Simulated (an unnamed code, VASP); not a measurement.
**Bi2Te3 (Tellurobismuthite): VASP beside the unnamed code**

Aim: how closely do two programs agree when they are given the same cell, functional and k mesh? The cell comes out of the VASP series on this material, whose earlier steps may have relaxed, scaled or displaced it; both programs get it as it stands.

Calculated with the unnamed code; plane waves, with VASP 6.6.1 beside it; band structure at PBE and single point at PBE.

## Step 1: The structure

The structure is trigonal, space group R-3m (No. 166). The conventional cell has a = 4.443 Å, b = 4.443 Å, c = 31.836 Å, α = 90.00°, β = 90.00°, γ = 120.00°. Bi has 6 Te at 3.09 to 3.28 Å nearest. Nearest to Te lie 6 Bi at 3.28 Å. Te has 3 Bi at 3.09 Å nearest. Farther neighbours and most contacts between anions are not listed.

As a file:

```cif
data_structure
_symmetry_space_group_name_H-M 'R-3m:H'
_symmetry_Int_Tables_number 166
_cell_length_a 4.4432
_cell_length_b 4.4432
_cell_length_c 31.8359
_cell_angle_alpha 90.000
_cell_angle_beta 90.000
_cell_angle_gamma 120.000
_cell_volume 544.30
loop_
_atom_site_label
_atom_site_type_symbol
_atom_site_symmetry_multiplicity
_atom_site_Wyckoff_symbol
_atom_site_fract_x
_atom_site_fract_y
_atom_site_fract_z
_atom_site_occupancy
Bi1 Bi 6 c 0.33333 0.66667 0.06441 1
Te1 Te 3 a 0.00000 0.00000 0.00000 1
Te2 Te 6 c 0.00000 0.00000 0.21466 1
```

## Step 2: unnamed code: band structure, PBE

The unnamed code runs on its default PAW (the set named soft_2) files.

The same path points are solved in both programs, so levels can be compared one by one.

File input.yaml:

```yaml
crystal:
  lattice:
    - [2.2215988708, 1.282640706, 10.6119677477]
    - [-2.2215988708, 1.282640706, 10.6119677477]
    - [0.0, -2.5652814122, 10.6119677477]
  atoms:
    - { symbol: Bi, position: [0.3977415864, 0.3977415864, 0.3977415864] }
    - { symbol: Bi, position: [0.6022584136, 0.6022584136, 0.6022584136] }
    - { symbol: Te, position: [0.0, 0.0, 0.0] }
    - { symbol: Te, position: [0.2146622156, 0.2146622156, 0.2146622156] }
    - { symbol: Te, position: [0.7853377844, 0.7853377844, 0.7853377844] }
hamiltonian:
  xc: pbe
  pseudopotentials: { kind: paw }
kpoints:
  mp_grid: { grid: [5, 5, 5] }
  band_path:
    path:
      - [0.0, 0.0, 0.0]
      - [0.13333, 0.0, 0.0]
      - [0.3, 0.0, 0.0]
      - [0.46667, 0.0, 0.0]
      - [0.5, 0.03528, -0.03528]
      - [0.5, 0.09408, -0.09408]
      - [0.5, 0.15289, -0.15289]
      - [0.78045, 0.5, 0.21955]
      - [0.67258, 0.5, 0.32742]
      - [0.56472, 0.5, 0.43528]
      - [0.46667, 0.46667, 0.46667]
      - [0.3, 0.3, 0.3]
      - [0.13333, 0.13333, 0.13333]
      - [0.0, 0.0, 0.0]
      - [0.11273, 0.0, -0.11273]
      - [0.20292, 0.0, -0.20292]
      - [0.31566, 0.0, -0.31566]
      - [0.62944, 0.37056, 0.0]
      - [0.57551, 0.42449, 0.0]
      - [0.52157, 0.47843, 0.0]
      - [0.52157, 0.52157, 0.02352]
      - [0.57551, 0.57551, 0.08232]
      - [0.62944, 0.62944, 0.14112]
      - [0.65101, 0.65101, 0.19798]
      - [0.59708, 0.59708, 0.30584]
      - [0.54315, 0.54315, 0.41371]
      - [0.5, 0.0, 0.0]
      - [0.60786, 0.11273, 0.11273]
      - [0.71573, 0.22547, 0.22547]
      - [0.82359, 0.3382, 0.3382]
    npoints: 1
scf:
  occupations: { method: gaussian, width: 0.05 }
  n_extra_bands: 8
output:
  forces: true
  stress: true
  eigenvalues: true
```

On the command line:

```sh
dft run input.yaml --threads 2 --pin off --max-ram 4608MiB --backend cpu --events-out ev --progress --plain --runs-dir out
```

Numbers of over 12 decimals in the logs are rounded to 6 here.

The log of the run:

```text
basis.fft_grid_basis auto: the FFT boxes are laid along the combinations [[1, 0, -1], [0, 1, -1], [0, 0, 1]] of the cell's own vectors, 4.443, 4.443 and 10.918 Å long. The dense box has 30×30×75 points. Along the cell's own vectors, as sized, it would have 75×75×75, 6.25 times as many. Of the 12 symmetry operations that the crystal satisfies within crystal.symmetry.tolerance (time reversal apart; of a slab, those tha [...]
scf.n_extra_bands = 8 over 39 filled bands (N_el = 78.0): the run solves 47 bands
Engine: dft, aarch64-unknown-linux-gnu
Pseudopotentials: kind: paw
Pseudopotential: Bi, paw, valence charge 15, recommended cutoff 420 eV (normal), Bi.paw
Pseudopotential: Te, paw, valence charge 16, recommended cutoff 420 eV (normal), Te.paw
Functional definition: PBE
  parameter kappa = 0.804
  parameter beta = 0.066725
  exchange = pbe_x(kappa = kappa, mu = beta*pi^2/3)
  correlation = pbe_c(beta = beta)
Crystal: 5 atoms, lattice volume = 181.434 Å³
Basis set: ecut = 420 eV, 3587 PW (Γ), FFT grids on a1−a3, a2−a3, a3, exchange–correlation on 60×60×150 points (8 copies of the dense FFT grid, shifted against one another)
Bands: 47, of which v1, the nominal top of the filled ones, is band 39 counted from 1 (38 counted from 0)
Symmetry: 12 space group operations
Space group: R-3m (ITA 166), of the structure as read, at distance tolerance 5.7e-5 Å
k-points: 19 of 125
Non-local potential: Bi, projectors of the file, l = 0: 2, l = 1: 2, l = 2: 2, l = 3: 2
Non-local potential: Te, projectors of the file, l = 0: 2, l = 1: 2, l = 2: 2, l = 3: 2
PAW form: soft (Blöchl's): semilocal exchange-correlation on the pseudo side does not see the compensation charge
PAW one-centre angular grid: Bi, 590 points (default); XC on 64 Gauss nodes
PAW one-centre angular grid: Te, 590 points (default); XC on 64 Gauss nodes
Initial density: superposition of atomic densities (neutral atoms: chi_scale 0, normalization atom), corrected by the library's trained network
Initial wavefunctions: pseudopotential atomic-orbital guess
Functional: x = pbe(κ = 0.804, μ = 0.219515), c = pbe(β = 0.066725)
SCF iter   1: F=—  HF=-45734.180412 eV  |F-HF|=—  |Δ(HF+E_count)|=         —  Δρ=1.17e-3  dr2=4.51e-3  ethr=1.77e-3  ⟨swp⟩=9.1  Hψ=3853  notcnv=0  defer=2
preconditioner: auto → Resta (q_TF=auto, 2.370 Å⁻¹)  ε∞=4.1  [insulator: Δε(μ)=0.495 eV  Ē_g=8.255 eV  σ=0.050 eV  W_gap=1.00  n_scr=44 (ndim 8)  ℏωp=14.6 eV  f_vac=0.033  D(μ)=0.00/eV (n_scr^D=0)  ε∞_Penn≈4.1]
SCF iter   2: F=—  HF=-45734.176826 eV  |F-HF|=—  |Δ(HF+E_count)|=   3.59e-3  Δρ=5.70e-4  dr2=1.23e-3  ethr=5.78e-6  ⟨swp⟩=2.5  Hψ=1828  notcnv=0  defer=12
SCF iter   3: F=—  HF=-45734.176921 eV  |F-HF|=—  |Δ(HF+E_count)|=   9.44e-5  Δρ=3.19e-4  dr2=2.48e-4  ethr=1.58e-6  ⟨swp⟩=2.8  Hψ=1305  notcnv=0  defer=12
SCF iter   4: F=—  HF=-45734.177060 eV  |F-HF|=—  |Δ(HF+E_count)|=   1.40e-4  Δρ=1.24e-4  dr2=3.42e-5  ethr=3.19e-7  ⟨swp⟩=2.3  Hψ=1218  notcnv=0  defer=12
SCF iter   5: F=—  HF=-45734.177226 eV  |F-HF|=—  |Δ(HF+E_count)|=   1.66e-4  Δρ=5.17e-5  dr2=6.25e-6  ethr=4.38e-8  ⟨swp⟩=2.0  Hψ=1120  notcnv=0  defer=12
SCF iter   6: F=—  HF=-45734.177232 eV  |F-HF|=—  |Δ(HF+E_count)|=   6.01e-6  Δρ=1.06e-5  dr2=3.09e-7  ethr=8.01e-9  ⟨swp⟩=2.9  Hψ=1571  notcnv=0  defer=12
SCF iter   7: F=-45734.177233 eV  HF=-45734.177233 eV  |F-HF|=8.46e-9  |Δ(HF+E_count)|=   4.77e-7  Δρ=2.41e-6  dr2=1.44e-8  ethr=1.28e-10  ⟨swp⟩=11.0  Hψ=4230  notcnv=0
SCF 1 converged in 7 iterations: F = -45734.177233 eV  dr2 = 1.44e-8
  greatest PAW one-centre occupation: 0.998 electrons in one spin orbital (limit 2), on the Te atom at site 4 (counted from 0), in its partial waves of l = 2
NSCF: frozen V_eff on 30 k-points
SCF converged after 7 iterations
Free energy (F): -45734.177233 eV
Harris-Foulkes:  -45734.177233 eV  (|F-HF|=8.46e-9)
Internal energy: -45734.177233 eV  (E = F + TS)
E sigma→0 (E₀):  -45734.177233 eV
Fermi energy:    8.323193 eV
--- Per-component energies (eV) ---
  E_band       = -1061.989054
  E_kinetic    = 1141.640570
  E_local      = -7361.187638  (includes V_loc(G=0)·N_el)
  E_nonlocal   = 191.622747
  E_hartree    = 3638.841279
  E_xc         = -675.029318
  E_vxc        = -599.897621  (∫ρ·V_xc dr)
  E_paw        = -35312.645424  (= ΣΔE_a)
  E_vpaw       = -1711.848871  (= ΣTr[D̂ρ^β])
  E_aug_tail   = -0.001397  (compensation charges beyond the density's cutoff)
  E_ewald      = -7357.418051
  E_smearing   = -0.000000  (= −TS)
  E_closure    = -0.000000  (closes the sum)
  Σ components = -45734.177233   (vs F -45734.177233, Δ=0.00e0)
--- Forces (eV/Å), atoms counted from 1 ---
  atom   1  Bi     0.00000000    -0.00000000     0.00197628
  atom   2  Bi     0.00000000     0.00000000    -0.00197628
  atom   3  Te     0.00000000     0.00000000    -0.00000000
  atom   4  Te     0.00000000    -0.00000000     0.01951345
  atom   5  Te     0.00000000     0.00000000    -0.01951345
  max |Σ_I F_I| component: 3.47e-18 eV/Å
--- Stress (GPa, compression-positive) ---
        0.030155       0.000000       0.000000
        0.000000       0.030155       0.000000
        0.000000       0.000000       0.023174
  P = ⅓ Tr σ = 0.0278 GPa (0.278 kbar)
--- Band table (eV; the first three rows and the last of 19) ---
  k-point 0: bands = [... 35 lower, 6.7545, 7.4446, 7.4446, 8.0790, 8.5674, 9.1129, 9.1129, 10.1209, ... 4 higher]
  k-point 1: bands = [... 35 lower, 6.8402, 7.2656, 7.3815, 7.7237, 9.3229, 9.6621, 9.7989, 10.4743, ... 4 higher]
  k-point 2: bands = [... 35 lower, 5.7533, 6.6262, 7.3673, 7.5767, 9.0370, 9.6749, 10.4307, 11.0391, ... 4 higher]
  k-point 18: bands = [... 35 lower, 6.3756, 7.0739, 7.5169, 7.9190, 9.0138, 9.5004, 10.2504, 10.6565, ... 4 higher]
```

It took 9 s on 2 threads of Arm Neoverse V1, shared host; peak memory 0.49 GiB.

## Step 3: VASP: band structure, PBE

The same cell, functional, mesh and smearing now go to VASP, with its own data sets and cutoff.

Lines of VASP's logs that name or quote its potential files are left out.

File INCAR:

```
SYSTEM = Bi2Te3
PREC = Accurate
ENCUT = 400
EDIFF = 1E-06
NELM = 100
ISMEAR = 0
SIGMA = 0.05
LREAL = .FALSE.
ALGO = Normal
GGA = PE
NBANDS = 39
LORBIT = 11
LWAVE = .FALSE.
LCHARG = .FALSE.
KPAR = 4
```

File POSCAR:

```
Bi2Te3
1.0
    2.2215988708      1.2826407060     10.6119677477
   -2.2215988708      1.2826407060     10.6119677477
    0.0000000000     -2.5652814122     10.6119677477
Bi Te
2 3
Direct
    0.3977415864      0.3977415864      0.3977415864
    0.6022584136      0.6022584136      0.6022584136
    0.0000000000      0.0000000000      0.0000000000
    0.2146622156      0.2146622156      0.2146622156
    0.7853377844      0.7853377844      0.7853377844
```

File KPOINTS:

```
Automatic mesh
0
Gamma
5 5 5
0 0 0
```

File KPOINTS_OPT:

```
Line mode
16
Line-mode
Reciprocal
  0.00000000   0.00000000   0.00000000 GAMMA
  0.50000000   0.00000000   0.00000000 L

  0.50000000   0.00000000   0.00000000 L
  0.50000000   0.17640595  -0.17640595 B1

  0.82359405   0.50000000   0.17640595 B
  0.50000000   0.50000000   0.50000000 Z

  0.50000000   0.50000000   0.50000000 Z
  0.00000000   0.00000000   0.00000000 GAMMA

  0.00000000   0.00000000   0.00000000 GAMMA
  0.33820297   0.00000000  -0.33820297 X

  0.66179703   0.33820297   0.00000000 Q
  0.50000000   0.50000000   0.00000000 F

  0.50000000   0.50000000   0.00000000 F
  0.66179703   0.66179703   0.17640595 P1

  0.66179703   0.66179703   0.17640595 P1
  0.50000000   0.50000000   0.50000000 Z

  0.50000000   0.00000000   0.00000000 L
  0.82359405   0.33820297   0.33820297 P
```

Potentials, in the order of the species: Bi_d and Te (PBE family, release 64).

On the command line:

```sh
mpirun -np 4 vasp_std
```

The log of the run:

```text
[banner, memory and clock lines left out]
running    4 mpi-ranks, on    1 nodes
 distrk:  each k-point on    1 cores,    4 groups
 distr:  one band on    1 cores,    1 groups

 POSCAR found type information on POSCAR BiTe
 POSCAR found :  2 types and       5 ions
 LDA part: xc-table for (Slater+PW92), standard interpolation
 POSCAR, INCAR and KPOINTS ok, starting setup
 FFT: planning ... GRIDC
 FFT: planning ... GRID_SOFT
 FFT: planning ... GRID
 WAVECAR not read
 entering main loop
       N       E                     dE             d eps       ncg     rms          rms(c)
DAV:   1     0.389803908395E+03    0.38980E+03   -0.18227E+04  1482   0.959E+02
DAV:   2     0.231574340467E+02   -0.36665E+03   -0.34683E+03  1543   0.282E+02
DAV:   3    -0.170592213807E+02   -0.40217E+02   -0.39184E+02  1860   0.110E+02
DAV:   4    -0.186444705903E+02   -0.15852E+01   -0.15808E+01  1749   0.246E+01
DAV:   5    -0.187284303453E+02   -0.83960E-01   -0.83955E-01  2169   0.520E+00    0.651E+00
DAV:   6    -0.183890935266E+02    0.33934E+00   -0.32950E-01  2024   0.414E+00    0.477E+00
DAV:   7    -0.183962760593E+02   -0.71825E-02   -0.20139E-01  1856   0.161E+00    0.157E+00
DAV:   8    -0.184001330491E+02   -0.38570E-02   -0.26878E-02  1735   0.738E-01    0.583E-01
DAV:   9    -0.184003370150E+02   -0.20397E-03   -0.15380E-03  1950   0.262E-01    0.292E-01
DAV:  10    -0.184006639313E+02   -0.32692E-03   -0.80085E-04  1840   0.106E-01    0.527E-02
DAV:  11    -0.184006968358E+02   -0.32904E-04   -0.42449E-05  1883   0.325E-02    0.272E-02
DAV:  12    -0.184007049458E+02   -0.81100E-05   -0.12899E-05  1577   0.138E-02    0.848E-03
DAV:  13    -0.184007067474E+02   -0.18016E-05   -0.20618E-06  1555   0.873E-03    0.351E-03
DAV:  14    -0.184007066161E+02    0.13128E-06   -0.22369E-07  1196   0.260E-03
   1 F= -.18400707E+02 E0= -.18400707E+02  d E =-.540498E-13
 Start KPOINTS_OPT (optional k-point list driver)
k-point batch [1-19\144]
       N       E                     dE             ncg
DAV:   1     0.112615121657E+04   -0.11181E+05     1490
DAV:   2    -0.585969561105E+04   -0.69858E+04     1560
DAV:   3    -0.662660649499E+04   -0.76691E+03     1839
DAV:   4    -0.665666779574E+04   -0.30061E+02     1765
DAV:   5    -0.665818095655E+04   -0.15132E+01     2188
DAV:   6    -0.665820214103E+04   -0.21184E-01     1981
DAV:   7    -0.665820278927E+04   -0.64824E-03     2212
DAV:   8    -0.665820279751E+04   -0.82348E-05     1725
DAV:   9    -0.665820279784E+04   -0.32781E-06     1093
[...]
k-point batch [134-144\144]
       N       E                     dE             ncg
DAV:   1     0.695474545158E+04   -0.11978E+05      866
DAV:   2     0.290413350971E+04   -0.40506E+04      898
DAV:   3     0.247984862252E+04   -0.42428E+03     1065
DAV:   4     0.246398316311E+04   -0.15865E+02     1012
DAV:   5     0.246308327368E+04   -0.89989E+00     1279
DAV:   6     0.246307122697E+04   -0.12047E-01     1117
DAV:   7     0.246307088859E+04   -0.33838E-03     1287
DAV:   8     0.246307088336E+04   -0.52269E-05     1029
DAV:   9     0.246307088320E+04   -0.15822E-06      639
```

Hardware: 4 MPI ranks of Intel Xeon Platinum 8488C (Sapphire Rapids), shared host.

Parts of OUTCAR (step 3):

```text
ion  position               nearest neighbor table
   1  0.398  0.398  0.398-   5 3.09   5 3.09   5 3.09   3 3.28   3 3.28   3 3.28
   2  0.602  0.602  0.602-   4 3.09   4 3.09   4 3.09   3 3.28   3 3.28   3 3.28
   3  0.000  0.000  0.000-   2 3.28   1 3.28   2 3.28   2 3.28   1 3.28   1 3.28
   4  0.215  0.215  0.215-   2 3.09   2 3.09   2 3.09
   5  0.785  0.785  0.785-   1 3.09   1 3.09   1 3.09

  LATTYP: Found a trigonal (rhomboedric) cell.
 ALAT       =    10.9176246593
 COS(alpha) =     0.9171857699

 Subroutine GETGRP returns: Found 12 space group operations
 (whereof 12 operations were pure point group operations)

The static configuration has the point symmetry D_3d.

 Found     19 irreducible k-points:

   k-points           NKPTS =     19   k-points in BZ     NKDIM =     19   number of bands    NBANDS=     39

   dimension x,y,z NGX =    72 NGY =   72 NGZ =   72
   dimension x,y,z NGXF=   144 NGYF=  144 NGZF=  144

   ENCUT  =  400.0 eV  29.40 Ry    5.42 a.u.  17.80 17.80 17.80*2*pi/ulx,y,z

   NELECT =      48.0000    total number of electrons

 k-points in reciprocal lattice and weights: Automatic mesh
   0.00000000  0.00000000  0.00000000       0.008
   0.20000000  0.00000000  0.00000000       0.048
   0.40000000 -0.00000000  0.00000000       0.048
   0.20000000  0.20000000  0.00000000       0.048
   0.40000000  0.20000000  0.00000000       0.096
  -0.40000000  0.20000000  0.00000000       0.096
  -0.20000000  0.20000000  0.00000000       0.048
   0.40000000  0.40000000  0.00000000       0.048
  -0.40000000  0.40000000  0.00000000       0.048
[...]
0.40000000  0.40000000  0.40000000       0.016
  -0.40000000  0.40000000  0.40000000       0.048

 average (electrostatic) potential at core
       1-105.9792       2-105.9792       3 -88.7076       4 -88.8783       5 -88.8783

 E-fermi :   5.4251

 k-point     1 :       0.0000    0.0000    0.0000
  band No.  band energies     occupation
    ...
     20       3.8591      2.00000
     21       3.8591      2.00000
     22       4.5514      2.00000
     23       4.5514      2.00000
     24       5.1879      2.00000
     25       5.6668      0.00000
     26       6.2183      0.00000
     27       6.2183      0.00000
     28       7.2191      0.00000
     29       7.4187      0.00000
    ...

 k-point     2 :       0.2000    0.0000    0.0000
  band No.  band energies     occupation
    ...
     20       3.5260      2.00000
     21       3.9470      2.00000
     22       4.3769      2.00000
     23       4.4893      2.00000
     24       4.8294      2.00000
     25       6.4247      0.00000
     26       6.7588      0.00000
     27       6.9051      0.00000
     28       7.5774      0.00000
     29       7.6669      0.00000
    ...

 k-point     3 :       0.4000   -0.0000    0.0000
  band No.  band energies     occupation
    ...
     20       2.7633      2.00000
     21       2.8570      2.00000
     22       3.7346      2.00000
     23       4.4743      2.00000
     24       4.6842      2.00000
     25       6.1358      0.00000
     26       6.7832      0.00000
     27       7.5358      0.00000
     28       8.1384      0.00000
     29       8.6713      0.00000
    ...

  Total       -0.0094650     -0.0094650     -0.0073103      0.0000000      0.0000000      0.0000000
  in kB       -0.0835818     -0.0835818     -0.0645546      0.0000000      0.0000000      0.0000000
  external PRESSURE =      -0.0772394 kB  Pullay stress =       0.0000000 kB

  energy-cutoff  :      400.00
  volume of cell :      181.43
      direct lattice vectors                 reciprocal lattice vectors
     2.221598871  1.282640706 10.611967748     0.225063132  0.129940260  0.031411077
    -2.221598871  1.282640706 10.611967748    -0.225063132  0.129940260  0.031411077
     0.000000000 -2.565281412 10.611967748     0.000000000 -0.259880520  0.031411077

 POSITION                                       TOTAL-FORCE (eV/Angst)
 -----------------------------------------------------------------------------------
      0.00000     -0.00000     12.66246         0.000000      0.000000     -0.008855
      0.00000     -0.00000     19.17344         0.000000     -0.000000      0.008855
      0.00000      0.00000      0.00000         0.000000      0.000000     -0.000000
      0.00000     -0.00000      6.83397         0.000000     -0.000000      0.008193
      0.00000     -0.00000     25.00194         0.000000      0.000000     -0.008193
 -----------------------------------------------------------------------------------
    total drift:                               -0.000000      0.000000      0.000000

  FREE ENERGIE OF THE ION-ELECTRON SYSTEM (eV)
  ---------------------------------------------------
  free  energy   TOTEN  =       -18.4007066161 eV

  energy  without entropy=      -18.4007066161  energy(sigma->0) =      -18.40070662

 total charge
# of ion       s       p       d       tot
------------------------------------------
    1        1.601   1.108   9.943  12.651
    2        1.601   1.108   9.943  12.651
    3        1.382   1.971   0.020   3.373
    4        1.401   1.915   0.019   3.335
    5        1.401   1.915   0.019   3.335
--------------------------------------------------
tot          7.385   8.016  19.944  35.345

[... 3 further parts left out ...]
```

The run ends at a pressure of -0.01 GPa, with forces up to 0.0089 eV/Å.

## Step 4: Comparison

Known differences besides the PAW data sets themselves: the data sets hold 78 valence electrons in the unnamed code (default PAW (the set named soft_2) files) and 48 in VASP; the cutoff is 420 eV in the unnamed code and 400 eV in VASP; VASP leaves aspherical gradient terms in its spheres out (LASPH is not set), the unnamed code keeps them. Total energies have different zeros and are not compared.

Both answers:

```csv
quantity,unnamed code,VASP,difference
pressure (GPa),0.03,-0.01,+0.04
gap over the path points (eV),0.488,0.479,+0.010
```

Levels at points of the path, from each program's valence-band top (eV; 4 filled, then empty):

| k (reciprocal lattice) | unnamed code | VASP |
| --- | --- | --- |
| 0.000 0.000 0.000 | -1.32 -0.63 -0.63 0.00 0.49 1.03 1.03 | -1.33 -0.64 -0.64 0.00 0.48 1.03 1.03 |
| 0.133 0.000 0.000 | -1.00 -0.75 -0.73 -0.50 1.24 1.51 1.55 | -1.00 -0.75 -0.73 -0.51 1.23 1.51 1.55 |
| 0.300 0.000 0.000 | -1.91 -0.89 -0.69 -0.53 1.12 1.70 1.87 | -1.91 -0.88 -0.69 -0.53 1.11 1.69 1.87 |
| 0.467 0.000 0.000 | -2.41 -1.73 -0.72 -0.48 0.88 1.56 2.64 | -2.41 -1.73 -0.73 -0.48 0.87 1.56 2.64 |
| 0.500 0.035 -0.035 | -2.28 -1.73 -1.04 -0.62 1.26 1.68 2.69 | -2.29 -1.73 -1.05 -0.62 1.25 1.67 2.68 |
| 0.500 0.094 -0.094 | -2.09 -1.66 -1.29 -1.04 2.20 2.25 2.68 | -2.09 -1.66 -1.29 -1.04 2.19 2.24 2.67 |
| 0.500 0.153 -0.153 | -2.48 -1.56 -0.87 -0.73 1.70 2.06 2.59 | -2.48 -1.57 -0.88 -0.74 1.69 2.06 2.59 |
| 0.780 0.500 0.220 | -2.04 -1.22 -0.67 -0.53 1.40 1.54 2.35 | -2.04 -1.23 -0.67 -0.53 1.40 1.53 2.34 |
| 0.673 0.500 0.327 | -1.40 -1.23 -0.85 -0.81 1.70 2.05 2.15 | -1.40 -1.23 -0.85 -0.82 1.69 2.04 2.15 |
| 0.565 0.500 0.435 | -1.05 -0.93 -0.44 -0.14 1.00 1.16 1.36 | -1.05 -0.93 -0.45 -0.14 0.99 1.16 1.36 |

At this near-relaxed geometry the largest component of a force difference is 11 meV/Å. Among the levels compared (up to four filled and three empty ones at each point), filled levels agree within 9 meV and empty ones within 16 meV. The unnamed code's pressure holds a Pulay correction of 0.03 GPa; VASP's holds none.

[end of part 1 of 2]

[Lines on the potential files, build, host, timing and source positions are cut from VASP's logs without a mark.]

[Logs are printed without paths, hosts, clocks, repeated set-up lines and the standing remarks that a program may print on its own settings, such as how far it seeks lower states.]

[Hosts, paths, dates, database ids (printed as entryN), source tags and the programs' standing remarks are cut or masked in the printed files.]
